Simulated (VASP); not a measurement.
# TaTi: equation of state with PBEsol

The system is TaTi.

```xyz
2
Lattice="1.6329 -2.2975 0.0000 1.6329 2.2975 0.0000 0.0000 0.0000 4.6841" Properties=species:S:1:pos:R:3 pbc="T T T"
Ta    0.0000    0.0000    0.0000
Ti    1.6329    0.0000    2.3421
```

The cell comes from a database or a generator and needn't be the stable form of this composition.

| Quantity | Value |
| --- | --- |
| Program | VASP 6.6.1 |
| Task | equation of state |
| Functional | PBEsol |
| Potentials or basis | VASP PAW PBE potentials, release 64 (Ta_pv, Ti_sv) |
| Cutoff | 520 eV |
| k mesh | 10 × 10 × 6 |
| Occupations | fermi-dirac, width 0.05 eV |
| Spin | no spin polarisation |

```yaml
Equilibrium_volume: 17.07 Å³/atom
Bulk_modulus_at_fixed_shape_and_positions: 157 GPa
Pressure_derivative_of_the_bulk_modulus: 3.3
```

Energy against volume, from the lowest point:
```csv
volume (Å³/atom),energy (meV/atom)
16.518,8.61
16.870,0.58
17.221,0.00
17.573,6.24
17.924,18.70
18.276,36.88
18.627,60.26
```

All runs of the series together: 3 min on 1 thread of Intel(R) Xeon(R) 6975P-C (Granite Rapids) (shared host).

Caveat: the cell was scaled at fixed shape and fractional positions, which overstates the stiffness of a crystal with free parameters, most of all of layers and chains; the PAW data sets were made with another functional, which shifts forces and pressure a little. Spin-orbit coupling is left out, which matters for the levels of Ta.
